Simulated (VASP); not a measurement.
# MgZr2 (R-3m) in VASP: a series of runs

The runs below take MgZr2 through single point, with r2SCAN.

Everything below comes from runs of VASP 6.6.1. Logs are shortened: lines on timing, memory, paths and dates and some standing lists are left out, and cuts for length are marked.

### Step 1. The cell of the first run

It takes space group R-3m (No. 166, trigonal). The conventional cell has a = 3.276 Å, b = 3.276 Å, c = 23.637 Å, α = 90.00°, β = 90.00°, γ = 120.00°. Mg (site symmetry -3m) has 6 Mg at 3.28 Å and 6 Zr at 3.29 Å within 4.3 Å. Zr (site symmetry 3m) has 9 Zr at 3.13 to 3.28 Å and 3 Mg at 3.29 Å within 4.1 Å.

### Step 2. Single point, r2SCAN

The input, POSCAR:

```
MgZr2
1.0
    1.6377964921      0.9455826847      7.8788472749
   -1.6377964921      0.9455826847      7.8788472749
    0.0000000000     -1.8911643563      7.8788472749
Mg Zr
1 2
Direct
    0.0000000000      0.0000000000      0.0000000000
    0.2194270000      0.2194270000      0.2194270000
    0.7805730000      0.7805730000      0.7805730000
```

The input, INCAR.step1:

```
SYSTEM = MgZr2
  ALGO = Normal
  EDIFF = 1E-4
  ENCUT = 520
  GGA = PE
  ISMEAR = 1
  LASPH = .True.
  LCHARG = .False.
  LREAL = .False.
  LWAVE = .True.
  NBANDS = 20
  NELM = 100
  PREC = Accurate
  SIGMA = 0.1
```

The input, INCAR.step2:

```
SYSTEM = MgZr2
  ALGO = Normal
  EDIFF = 1E-6
  ENCUT = 520
  ISIF = 2
  ISMEAR = 1
  ISTART = 1
  LASPH = .True.
  LCHARG = .False.
  LMIXTAU = .True.
  LREAL = .False.
  LWAVE = .False.
  METAGGA = R2SCAN
  NBANDS = 20
  NELM = 100
  PREC = Accurate
  SIGMA = 0.1
```

The input, KPOINTS:

```
k-points
0
Gamma
  10 10 10
  0 0 0
```

Potentials or basis: VASP PAW PBE potentials, release 64 (Mg, Zr_sv).

Command:

```bash
> cat potpaw_PBE.64/Mg/POTCAR potpaw_PBE.64/Zr_sv/POTCAR > POTCAR
> cp INCAR.step1 INCAR
> mpirun -np 1 vasp_std > vasp.out
> cp INCAR.step2 INCAR
> mpirun -np 1 vasp_std > vasp.out
```

OUTCAR:

```text
SYSTEM = MgZr2
   EDIFF = 1E-6
   ENCUT = 520
   ISIF = 2
   ISMEAR = 1
   ISTART = 1
   LASPH = .True.
   LREAL = .False.
   METAGGA = R2SCAN
   NELM = 100
   PREC = Accurate

 ion  position               nearest neighbor table
   1  0.000  0.000  0.000-   3 3.29   2 3.29   3 3.29   3 3.29   2 3.29   2 3.29
   2  0.219  0.219  0.219-   3 3.13   3 3.13   3 3.13   1 3.29   1 3.29   1 3.29
   3  0.781  0.781  0.781-   2 3.13   2 3.13   2 3.13   1 3.29   1 3.29   1 3.29

  LATTYP: Found a trigonal (rhomboedric) cell.
 ALAT       =     8.1026377399
 COS(alpha) =     0.9182858819

  Lattice vectors:

 A1 = (   1.6377964921,   0.9455826847,   7.8788472749)
 A2 = (  -1.6377964921,   0.9455826847,   7.8788472749)
 A3 = (   0.0000000000,  -1.8911643563,   7.8788472749)

Analysis of symmetry for initial positions (statically):
=====================================================================
 Subroutine PRICEL returns:
 Original cell was already a primitive cell.

 Routine SETGRP: Setting up the symmetry group for a
 trigonal (rhombohedral) supercell.

 Subroutine GETGRP returns: Found 12 space group operations
 (whereof 12 operations were pure point group operations)
 out of a pool of 12 trial point group operations.

The static configuration has the point symmetry D_3d.

Analysis of symmetry for dynamics (positions and initial velocities):
=====================================================================
 Subroutine PRICEL returns:
 Original cell was already a primitive cell.

 Routine SETGRP: Setting up the symmetry group for a
 trigonal (rhombohedral) supercell.

 Subroutine GETGRP returns: Found 12 space group operations
 (whereof 12 operations were pure point group operations)
 out of a pool of 12 trial point group operations.

The dynamic configuration has the point symmetry D_3d.

 Subroutine INISYM returns: Found 12 space group operations
 (whereof 12 operations are pure point group operations),
 and found     1 'primitive' translations

----------------------------------------------------------------------------------------

                                     Primitive cell

  volume of cell :      73.2105

  direct lattice vectors                    reciprocal lattice vectors
     1.637796492  0.945582685  7.878847275     0.305288235  0.176258226  0.042307366
[... 78 lines left out ...]
 SYSTEM =  MgZr2
   PREC   = accura    normal or accurate (medium, high low for compatibility)
   ISTART =      1    job   : 0-new  1-cont  2-samecut
   ICHARG =      0    charge: 1-file 2-atom 10-const
   ISPIN  =      1    spin polarized calculation?
   LNONCOLLINEAR =      F non collinear calculations
   LSORBIT =      F    spin-orbit coupling
   LASPH  =      T    aspherical Exc in radial PAW
   ENCUT  =  520.0 eV  38.22 Ry    6.18 a.u.  15.07 15.07 15.07*2*pi/ulx,y,z
   NELM   =    100;   NELMIN=  2; NELMDL=  0     # of ELM steps
   EDIFF  = 0.1E-05   stopping-criterion for ELM
   LREAL  =      F    real-space projection
   EDIFFG = 0.1E-04   stopping-criterion for IOM
   NSW    =      0    number of steps for IOM
   IBRION =     -1    ionic relax: 0-MD 1-quasi-New 2-CG
   NFREE  =      0    steps in history (QN), initial steepest desc. (CG)
   ISIF   =      2    stress and relaxation
   ISYM   =      2    0-nonsym 1-usesym 2-fastsym
   POTIM  = 0.5000    time-step for ionic-motion
   TEBEG  =    0.0;   TEEND  =   0.0 temperature during run
   PSTRESS=    0.0 pullay stress
   NELECT =      26.0000    total number of electrons
   NUPDOWN=      -1.0000    fix difference up-down
   EMIN   =  10.00;   EMAX   =-10.00  energy-range for DOS
   EFERMI =   0.00;   METHOD = LEGACY
   ISMEAR =     1;   SIGMA  =   0.10  broadening in eV -4-tet -1-fermi 0-gaus
   EFERMI_NEDOS =   21; number of points for ismear=-14 and -15
   IALGO  =     38    algorithm
   IMIX   =      4    mixing-type and parameters
     AMIX     =   0.40;   BMIX     =  1.00
     AMIX_MAG =   1.60;   BMIX_MAG =  1.00
  volume/ion in A,a.u.               =      24.40       164.68
  Fermi-wavevector in a.u.,A,eV,Ry     =   1.159333  2.190822 18.286952  1.344053
  Thomas-Fermi vector in A             =   2.295927
   LORBIT       =      0    0 simple, 1 ext, 2 COOP (PROOUT), +10 PAW based schemes
   METAGGA = R2SCAN    functional components
   LHFCALC =     F    Hartree Fock is set to
   AEXX    =    0.0000 exact exchange contribution
   IVDW    =     0    specifies the selected vdW correction
   LEPSILON=     F    determine dielectric tensor
   LRPA    =     F    only Hartree local field effects (RPA)
 non-spin polarized calculation
 Methfessel and Paxton  Order N= 1 SIGMA  =   0.10
  energy-cutoff  :      520.00
  volume of cell :       73.21
 maximum number of plane-waves:      2002
   NGX = 31   NGY = 31   NGZ = 31

 number of electron      26.0000000 magnetization

 Free energy of the ion-electron system (eV)
  ---------------------------------------------------
  ext. energy  EPLUGINS =         0.00000000
  ---------------------------------------------------
  free energy    TOTEN  =       -49.53159287 eV

  energy without entropy =      -49.53263490  energy(sigma->0) =      -49.53194021

 E-fermi :   6.3615     XC(G=0): -10.7703

 val. band max:        6.3609698470   @ k =  -0.1000   0.5000   0.1000
 cond. band min:       6.3757632447   @ k =   0.2000   0.0000   0.0000
 fundamental gap:      0.0147933977
 Fermi energy:         6.3614550662

 k-point     1 :       0.0000    0.0000    0.0000
  band No.  band energies     occupation
      1     -44.3741      2.00000
      2     -44.2767      2.00000
      3     -22.0267      2.00000
      4     -21.4547      2.00000
      5     -21.3289      2.00000
      6     -21.3289      2.00000
[... 541 lines left out ...]
     19      10.4056      0.00000
     20      10.7412      0.00000

 [... further k-points ...]
[... 5 lines left out ...]
  --------------------------------------------------------------------------------------
  -------------------------------------------------------------------------------------
  Total       -1.2598119     -1.2598122     -1.4300306      0.0000000     -0.0000001     -0.0000000
  in kB      -27.5703998    -27.5704057    -31.2955577      0.0000000     -0.0000013     -0.0000000
  external PRESSURE =     -28.8121211 kB  Pullay stress =       0.0000000 kB

 VOLUME and BASIS-vectors are now :
 -----------------------------------------------------------------------------
  energy-cutoff  :      520.00
  volume of cell :       73.21
      direct lattice vectors                 reciprocal lattice vectors
     1.637796492  0.945582685  7.878847275     0.305288235  0.176258226  0.042307366
    -1.637796492  0.945582685  7.878847275    -0.305288235  0.176258226  0.042307366
     0.000000000 -1.891164356  7.878847275     0.000000000 -0.352516451  0.042307388

 POSITION                                       TOTAL-FORCE (eV/Angst)
 -----------------------------------------------------------------------------------
      0.00000      0.00000      0.00000         0.000000      0.000000     -0.000000
      0.00000      0.00000      5.18650        -0.000000     -0.000000     -0.174662
      0.00000      0.00000     18.45005        -0.000000      0.000000      0.174662
 -----------------------------------------------------------------------------------
    total drift:                                0.000000     -0.000000      0.000000

  FREE ENERGIE OF THE ION-ELECTRON SYSTEM (eV)
  ---------------------------------------------------
  free  energy   TOTEN  =       -49.5315928719 eV

  energy  without entropy=      -49.5326348974  energy(sigma->0) =      -49.53194021
```

OSZICAR.step1:

```text
N       E                     dE             d eps       ncg     rms          rms(c)
DAV:   1     0.222173449151E+03    0.22217E+03   -0.13507E+04  4728   0.121E+03
DAV:   2    -0.151891764885E+01   -0.22369E+03   -0.21878E+03  5472   0.348E+02
DAV:   3    -0.188314986461E+02   -0.17313E+02   -0.17067E+02  8680   0.687E+01
DAV:   4    -0.194132237234E+02   -0.58173E+00   -0.58028E+00  5612   0.133E+01
DAV:   5    -0.194404952543E+02   -0.27272E-01   -0.27266E-01  7096   0.191E+00    0.127E+01
DAV:   6    -0.185950510244E+02    0.84544E+00   -0.17049E+00  4964   0.866E+00    0.481E+00
DAV:   7    -0.184327796023E+02    0.16227E+00   -0.65712E-01  6144   0.512E+00    0.109E+00
DAV:   8    -0.184323239060E+02    0.45570E-03   -0.32550E-02  6588   0.111E+00    0.593E-01
DAV:   9    -0.184326492554E+02   -0.32535E-03   -0.82997E-03  5344   0.814E-01    0.674E-02
DAV:  10    -0.184325216749E+02    0.12758E-03   -0.69082E-04  5644   0.163E-01    0.296E-02
DAV:  11    -0.184325298073E+02   -0.81323E-05   -0.40190E-05  3348   0.581E-02
   1 F= -.18432530E+02 E0= -.18433068E+02  d E =0.161495E-02
```

Wall time 18 min (1 thread of Intel Xeon 6975P-C (Granite Rapids), shared host); peak memory 0.62 GiB.

What came out:

| Item | Value |
| --- | --- |
| Free energy | -49.5316 eV |
| Pressure | -2.9 GPa |
| Largest force | 0.175 eV/Å |
| Band gap on the k mesh | zero (bands 13 and 14 overlap by 1.49 eV) |

Forces on the atoms (eV/Å):
```
Mg   0.000  0.000  0.000
Zr   0.000  0.000 -0.175
Zr   0.000  0.000  0.175
```

Stress tensor (GPa, compression positive):
```
-2.76  0.00  0.00
 0.00 -2.76  0.00
 0.00  0.00 -3.13
```

Caveat: the PAW data sets were made with another functional, which shifts forces and pressure a little.

### Step 3. Single point, r2SCAN

This run uses another cell than the first one, of 25.34 Å³/atom.

The input, POSCAR:

```
MgZr2
1.0
    1.6585302943      0.9575533566      7.9785901074
   -1.6585302943      0.9575533566      7.9785901074
    0.0000000000     -1.9151056872      7.9785901074
Mg Zr
1 2
Direct
    0.0000000000      0.0000000000      0.0000000000
    0.2194270000      0.2194270000      0.2194270000
    0.7805730000      0.7805730000      0.7805730000
```

The input, INCAR.step1:

```
ALGO = Normal
EDIFF = 1E-4
ENCUT = 520
GGA = PE
ISMEAR = 1
LASPH = True
LCHARG = False
LREAL = False
LWAVE = True
NBANDS = 20
NELM = 100
PREC = Accurate
SIGMA = 0.1
```

The input, INCAR.step2:

```
ALGO = Normal
EDIFF = 1E-6
ENCUT = 520
ISIF = 2
ISMEAR = 1
ISTART = 1
LASPH = True
LCHARG = False
LMIXTAU = True
LREAL = False
LWAVE = False
METAGGA = R2SCAN
NBANDS = 20
NELM = 100
PREC = Accurate
SIGMA = 0.1
```

The input, KPOINTS:

```
k-points
0
Gamma
  10 10 10
```

Potentials or basis: VASP PAW PBE potentials, release 64 (Mg, Zr_sv).

Command:

```bash
> cat potpaw_PBE.64/Mg/POTCAR potpaw_PBE.64/Zr_sv/POTCAR > POTCAR
> cp INCAR.step1 INCAR
> mpirun -np 1 vasp_std > vasp.out
> cp INCAR.step2 INCAR
> mpirun -np 1 vasp_std > vasp.out
```

Wall time 24 min (1 thread of Intel Xeon 6975P-C (Granite Rapids), shared host); peak memory 0.71 GiB.

It converged, with:

```yaml
Free_energy: -49.4594 eV
Pressure: -5.3 GPa
Largest_force: 0.313 eV/Å
Band_gap_on_the_k_mesh: zero (bands 13 and 14 overlap by 1.42 eV)
```

Forces on the atoms (eV/Å):
```
Mg   0.000  0.000  0.000
Zr   0.000  0.000 -0.313
Zr   0.000  0.000  0.313
```

Stress tensor (GPa, compression positive):
```
-5.13  0.00  0.00
 0.00 -5.13  0.00
 0.00  0.00 -5.64
```

Levels at points of the mesh, in eV from the Fermi level:
| k point | band 10 | band 11 | band 12 | band 13 | band 14 | band 15 | band 16 | band 17 |
| --- | --- | --- | --- | --- | --- | --- | --- | --- |
| (0.00, 0.00, 0.00) | -3.66 | -3.50 | -0.88 | 0.87 | 0.93 | 0.93 | 1.16 | 1.16 |
| (0.50, 0.00, 0.00) | -2.36 | -1.81 | -1.63 | -1.23 | 0.64 | 1.03 | 1.26 | 2.91 |
| (0.50, 0.50, 0.00) | -2.71 | -1.83 | -0.99 | -0.36 | 0.33 | 1.17 | 1.22 | 1.27 |
| (0.50, 0.50, 0.50) | -5.18 | -2.67 | -0.32 | 0.87 | 0.94 | 0.94 | 1.17 | 1.17 |

Caveat: the cell stands under tension; the PAW data sets were made with another functional, which shifts forces and pressure a little.

### Step 4. Single point, r2SCAN

This run uses another cell than the first one, of 26.28 Å³/atom.

The input, POSCAR:

```
MgZr2
1.0
    1.6787582671      0.9692319876      8.0758995771
   -1.6787582671      0.9692319876      8.0758995771
    0.0000000000     -1.9384629366      8.0758995771
Mg Zr
1 2
Direct
    0.0000000000      0.0000000000      0.0000000000
    0.2194270000      0.2194270000      0.2194270000
    0.7805730000      0.7805730000      0.7805730000
```

The input, INCAR.step1:

```
  ALGO = Normal
  EDIFF = 1E-4
  ENCUT = 520
  GGA = PE
  ISMEAR = 1
  LASPH = True
  LCHARG = False
  LREAL = False
  LWAVE = True
  NBANDS = 20
  NELM = 100
  PREC = Accurate
  SIGMA = 0.1
```

The input, INCAR.step2:

```
  ALGO = Normal
  EDIFF = 1E-6
  ENCUT = 520
  ISIF = 2
  ISMEAR = 1
  ISTART = 1
  LASPH = True
  LCHARG = False
  LMIXTAU = True
  LREAL = False
  LWAVE = False
  METAGGA = R2SCAN
  NBANDS = 20
  NELM = 100
  PREC = Accurate
  SIGMA = 0.1
```

KPOINTS is that of step 3.

Command:

```bash
> cat potpaw_PBE.64/Mg/POTCAR potpaw_PBE.64/Zr_sv/POTCAR > POTCAR
> cp INCAR.step1 INCAR
> mpirun -np 1 vasp_std > vasp.out
> cp INCAR.step2 INCAR
> mpirun -np 1 vasp_std > vasp.out
```

Wall time 24 min (1 thread of Intel Xeon 6975P-C (Granite Rapids), shared host); peak memory 0.72 GiB.

It converged, with:

* Free energy: -49.3482 eV
* Pressure: -7.3 GPa
* Largest force: 0.435 eV/Å
* Band gap on the k mesh: zero (bands 13 and 14 overlap by 1.36 eV)

Forces on the atoms (eV/Å):
```
Mg   0.000  0.000  0.000
Zr   0.000  0.000 -0.435
Zr   0.000  0.000  0.435
```

Stress tensor (GPa, compression positive):
```
-7.12  0.00  0.00
 0.00 -7.12  0.00
 0.00  0.00 -7.73
```

Levels at points of the mesh, in eV from the Fermi level:
```csv
k point,band 11,band 12,band 13,band 14,band 15,band 16
"(0.00, 0.00, 0.00)",-3.49,-0.85,0.82,0.91,0.91,1.11
"(0.50, 0.00, 0.00)",-1.74,-1.60,-1.20,0.62,0.93,1.22
"(0.50, 0.50, 0.00)",-1.75,-0.97,-0.43,0.30,1.09,1.17
"(0.50, 0.50, 0.50)",-2.61,-0.35,0.81,0.91,0.91,1.12
```

Caveat: the cell stands under tension; the PAW data sets were made with another functional, which shifts forces and pressure a little.

### Step 5. Overview

| cell | gap on the mesh (eV) | pressure (GPa) | largest force (eV/Å) |
| --- | --- | --- | --- |
| a = 8.103 Å, angles 23.3°, 3 atoms | none | -2.9 | 0.17 |
| a = 8.205 Å, angles 23.3°, 3 atoms | none | -5.3 | 0.31 |
| a = 8.305 Å, angles 23.3°, 3 atoms | none | -7.3 | 0.43 |

Alike in all rows: task single point; level r2SCAN; potentials or basis VASP PAW PBE potentials, release 64 (Mg, Zr_sv); no spin polarisation; k mesh 10 × 10 × 10; cutoff (eV) 520; smearing methfessel-paxton 0.1 eV.

Caveats: the PAW data sets were made with another functional, which shifts forces and pressure a little; the cell stands under tension (at least some runs).

Total energies depend on the potentials used, so only differences within one code and one set of settings carry meaning.

The gap in the log of VASP goes by the Fermi energy; the results here count the filled bands.